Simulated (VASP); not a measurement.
# LiMg2 (Cm) in VASP: a series of runs, part 3 of 3

VASP 6.6.1. Earlier steps stand in the parts before.

## Step 6: Single point, PBEsol

Input file INCAR:

```
SYSTEM = LiMg2
PREC = Accurate
ENCUT = 520
EDIFF = 1E-6
ISMEAR = 1
SIGMA = 0.15
LREAL = .FALSE.
LASPH = .TRUE.
NELM = 80
ALGO = Normal
ISIF = 2
LWAVE = .FALSE.
LCHARG = .FALSE.
GGA = PS
NBANDS = 16
```

Input file KPOINTS:

```
regular mesh
0
G
  8 8 2
  0 0 0
```

Input file POSCAR:

```
LiMg2
1.0
    3.1499500000      0.0000000000      0.0000000000
   -1.5749700000      2.7279300000      0.0000000000
    0.0000000000      0.0000000000     15.2299000000
Li Mg
2 4
Direct
    0.3333333333      0.6666666667      0.5824800000
    0.6758310956      0.3516622494      0.4175200000
    0.3333333333      0.6666666667      0.9159800000
    0.6666666667      0.3333333333      0.7461200000
    0.3333333333      0.6666666667      0.2538800000
    0.6666666667      0.3333333333      0.0840200000
```

Potentials or basis: VASP PAW PBE potentials, release 64 (Li_sv, Mg).

Command:

```sh
> cat potpaw_PBE.64/Li_sv/POTCAR potpaw_PBE.64/Mg/POTCAR > POTCAR
> mpirun -np 1 vasp_std > vasp.out
```

OUTCAR:

```text
SYSTEM = LiMg2
   PREC = Accurate
   ENCUT = 520
   EDIFF = 1E-6
   ISMEAR = 1
   LREAL = .FALSE.
   LASPH = .TRUE.
   NELM = 80
   ISIF = 2
   GGA = PS

 ion  position               nearest neighbor table
   1  0.333  0.667  0.582-   4 3.09   4 3.09   4 3.09
   2  0.676  0.352  0.418-   5 3.07   5 3.07   5 3.11
   3  0.333  0.667  0.916-   6 3.14   6 3.14   6 3.14   4 3.16   4 3.16   4 3.16
   4  0.667  0.333  0.746-   1 3.09   1 3.09   1 3.09   3 3.16   3 3.16   3 3.16
   5  0.333  0.667  0.254-   2 3.07   2 3.07   2 3.11   6 3.16   6 3.16   6 3.16
   6  0.667  0.333  0.084-   3 3.14   3 3.14   3 3.14   5 3.16   5 3.16   5 3.16

  LATTYP: Found a hexagonal cell.
 ALAT       =     3.1499500000
 C/A-ratio  =     4.8349656344

  Lattice vectors:

 A1 = (   3.1499500000,   0.0000000000,   0.0000000000)
 A2 = (  -1.5749700000,   2.7279300000,   0.0000000000)
 A3 = (   0.0000000000,   0.0000000000,  15.2299000000)

Analysis of symmetry for initial positions (statically):
=====================================================================
 Subroutine PRICEL returns:
 Original cell was already a primitive cell.

 Routine SETGRP: Setting up the symmetry group for a
 hexagonal supercell.

 Subroutine GETGRP returns: Found  2 space group operations
 (whereof  2 operations were pure point group operations)
 out of a pool of 24 trial point group operations.

The static configuration has the point symmetry C_1h.

Analysis of symmetry for dynamics (positions and initial velocities):
=====================================================================
 Subroutine PRICEL returns:
 Original cell was already a primitive cell.

 Routine SETGRP: Setting up the symmetry group for a
 hexagonal supercell.

 Subroutine GETGRP returns: Found  2 space group operations
 (whereof  2 operations were pure point group operations)
 out of a pool of 24 trial point group operations.

The dynamic configuration has the point symmetry C_1h.

 Subroutine INISYM returns: Found  2 space group operations
 (whereof  2 operations are pure point group operations),
 and found     1 'primitive' translations

----------------------------------------------------------------------------------------

                                     Primitive cell

  volume of cell :     130.8681

  direct lattice vectors                    reciprocal lattice vectors
     3.149950000  0.000000000  0.000000000     0.317465357  0.183288579  0.000000000
    -1.574970000  2.727930000  0.000000000     0.000000000  0.366578321  0.000000000
     0.000000000  0.000000000 15.229900000     0.000000000  0.000000000  0.065660313

  length of vectors
     3.149950000  3.149941680 15.229900000     0.366577353  0.366578321  0.065660313

  position of ions in fractional coordinates (direct lattice)
     0.333333333  0.666666667  0.582480000
     0.675831096  0.351662249  0.417520000
     0.333333333  0.666666667  0.915980000
     0.666666667  0.333333333  0.746120000
     0.333333333  0.666666667  0.253880000
     0.666666667  0.333333333  0.084020000

  ion indices of the primitive-cell ions
   primitive index   ion index
                 1           1
                 2           2
                 3           3
                 4           4
                 5           5
                 6           6

[... 50 lines left out ...]
  0.125000  0.000000  0.500000      4.000000
  0.000000  0.125000  0.500000      2.000000
 [... further k-points ...]
   k-points           NKPTS =     42   k-points in BZ     NKDIM =     42   number of bands    NBANDS=     16
   number of dos      NEDOS =    301   number of ions     NIONS =      6
   total plane-waves  NPLWV =  69120
   dimension x,y,z NGX =    24 NGY =   24 NGZ =  120
   dimension x,y,z NGXF=    48 NGYF=   48 NGZF=  240
   ions per type =               2   4
   NGX,Y,Z   is equivalent  to a cutoff of  12.67, 12.67, 13.10 a.u.
   NGXF,Y,Z  is equivalent  to a cutoff of  25.33, 25.33, 26.20 a.u.
 SYSTEM =  LiMg2
   PREC   = accura    normal or accurate (medium, high low for compatibility)
   ISTART =      0    job   : 0-new  1-cont  2-samecut
   ICHARG =      2    charge: 1-file 2-atom 10-const
   ISPIN  =      1    spin polarized calculation?
   LNONCOLLINEAR =      F non collinear calculations
   LSORBIT =      F    spin-orbit coupling
   LASPH  =      T    aspherical Exc in radial PAW
   ENCUT  =  520.0 eV  38.22 Ry    6.18 a.u.   5.86  5.86 28.32*2*pi/ulx,y,z
   NELM   =     80;   NELMIN=  2; NELMDL= -5     # of ELM steps
   EDIFF  = 0.1E-05   stopping-criterion for ELM
   LREAL  =      F    real-space projection
   EDIFFG = 0.1E-04   stopping-criterion for IOM
   NSW    =      0    number of steps for IOM
   IBRION =     -1    ionic relax: 0-MD 1-quasi-New 2-CG
   NFREE  =      0    steps in history (QN), initial steepest desc. (CG)
   ISIF   =      2    stress and relaxation
   ISYM   =      2    0-nonsym 1-usesym 2-fastsym
   POTIM  = 0.5000    time-step for ionic-motion
   TEBEG  =    0.0;   TEEND  =   0.0 temperature during run
   PSTRESS=    0.0 pullay stress
   NELECT =      14.0000    total number of electrons
   NUPDOWN=      -1.0000    fix difference up-down
   EMIN   =  10.00;   EMAX   =-10.00  energy-range for DOS
   EFERMI =   0.00;   METHOD = LEGACY
   ISMEAR =     1;   SIGMA  =   0.15  broadening in eV -4-tet -1-fermi 0-gaus
   EFERMI_NEDOS =   21; number of points for ismear=-14 and -15
   IALGO  =     38    algorithm
   IMIX   =      4    mixing-type and parameters
     AMIX     =   0.40;   BMIX     =  1.00
     AMIX_MAG =   1.60;   BMIX_MAG =  1.00
  volume/ion in A,a.u.               =      21.81       147.19
  Fermi-wavevector in a.u.,A,eV,Ry     =   0.777152  1.468605  8.217455  0.603966
  Thomas-Fermi vector in A             =   1.879780
   LORBIT       =      0    0 simple, 1 ext, 2 COOP (PROOUT), +10 PAW based schemes
   GGA     = PS    functional components
   LHFCALC =     F    Hartree Fock is set to
   AEXX    =    0.0000 exact exchange contribution
   IVDW    =     0    specifies the selected vdW correction
   LEPSILON=     F    determine dielectric tensor
   LRPA    =     F    only Hartree local field effects (RPA)
 non-spin polarized calculation
 Methfessel and Paxton  Order N= 1 SIGMA  =   0.15
  energy-cutoff  :      520.00
  volume of cell :      130.87
 maximum number of plane-waves:      3548
   NGX = 11   NGY = 11   NGZ = 57

 number of electron      14.0000002 magnetization

 Free energy of the ion-electron system (eV)
  ---------------------------------------------------
  ext. energy  EPLUGINS =         0.00000000
  ---------------------------------------------------
  free energy    TOTEN  =       -10.91054405 eV

  energy without entropy =      -10.90607060  energy(sigma->0) =      -10.90905290

 E-fermi :   1.9387     XC(G=0):  -8.0970

 val. band max:        1.9185627229   @ k =  -0.1250   0.3750   0.5000
 cond. band min:       2.0003654365   @ k =   0.5000   0.3750   0.0000
 fundamental gap:      0.0818027135
 Fermi energy:         1.9386972122

 k-point     1 :       0.0000    0.0000    0.0000
  band No.  band energies     occupation
      1     -43.9435      2.00000
      2     -43.9354      2.00000
      3      -4.7823      2.00000
      4      -4.0614      2.00000
      5      -3.0007      2.00000
      6      -1.4722      2.00000
[... 433 lines left out ...]
      3      -4.4653      2.00000
      4      -3.7606      2.00000
      5      -2.6466      2.00000
      6      -1.4430      2.00000
[... 8 lines left out ...]
     15      11.3461      0.00000
     16      11.7398      0.00000

 [... further k-points ...]

------------------------ aborting loop because EDIFF is reached ----------------------------------------

  FORCE on cell =-STRESS in cart. coord.  units (eV):
  Direction    XX          YY          ZZ          XY          YZ          ZX
  --------------------------------------------------------------------------------------
  -------------------------------------------------------------------------------------
  Total        0.2549895      0.1550415     -0.5957542      0.0000003     -0.0206593     -0.0000000
  in kB        3.1217565      1.8981237     -7.2936305      0.0000035     -0.2529250     -0.0000005
  external PRESSURE =      -0.7579168 kB  Pullay stress =       0.0000000 kB

 VOLUME and BASIS-vectors are now :
 -----------------------------------------------------------------------------
  energy-cutoff  :      520.00
  volume of cell :      130.87
      direct lattice vectors                 reciprocal lattice vectors
     3.149950000  0.000000000  0.000000000     0.317465357  0.183288579  0.000000000
    -1.574970000  2.727930000  0.000000000     0.000000000  0.366578321  0.000000000
     0.000000000  0.000000000 15.229900000     0.000000000  0.000000000  0.065660313

 POSITION                                       TOTAL-FORCE (eV/Angst)
 -----------------------------------------------------------------------------------
      0.00000      1.81862      8.87111         0.000000      0.004819     -0.001184
      1.57498      0.95931      6.35879        -0.000000     -0.016725      0.001409
      0.00000      1.81862     13.95028         0.000000      0.000058     -0.027215
      1.57498      0.90931     11.36333         0.000000      0.000067      0.021244
      0.00000      1.81862      3.86657         0.000000      0.011163     -0.021622
      1.57498      0.90931      1.27962         0.000000      0.000619      0.027366
 -----------------------------------------------------------------------------------
    total drift:                                0.000042     -0.000046     -0.000675

  FREE ENERGIE OF THE ION-ELECTRON SYSTEM (eV)
  ---------------------------------------------------
  free  energy   TOTEN  =       -10.9105440463 eV

  energy  without entropy=      -10.9060705994  energy(sigma->0) =      -10.90905290
```

It took 31 s on 1 thread of Intel Xeon 6975P-C (Granite Rapids), shared host; peak memory 0.27 GiB.

Results:

```yaml
Free_energy: -10.9105 eV
Largest_force: 0.027 eV/Å
Band_gap_on_the_k_mesh: none (metal or under the smearing width)
```

Forces in eV/Å, atoms in the order of the input:
```
Li   0.000  0.005 -0.001
Li   0.000 -0.017  0.001
Mg   0.000  0.000 -0.027
Mg   0.000  0.000  0.021
Mg   0.000  0.011 -0.022
Mg   0.000  0.001  0.027
```

Caveat: the cutoff is under 1.25 times the usual one of these potentials, so pressure, stress and relaxed cells hold a basis-set (Pulay) error; the PAW data sets were made with another functional, which shifts forces and pressure a little.
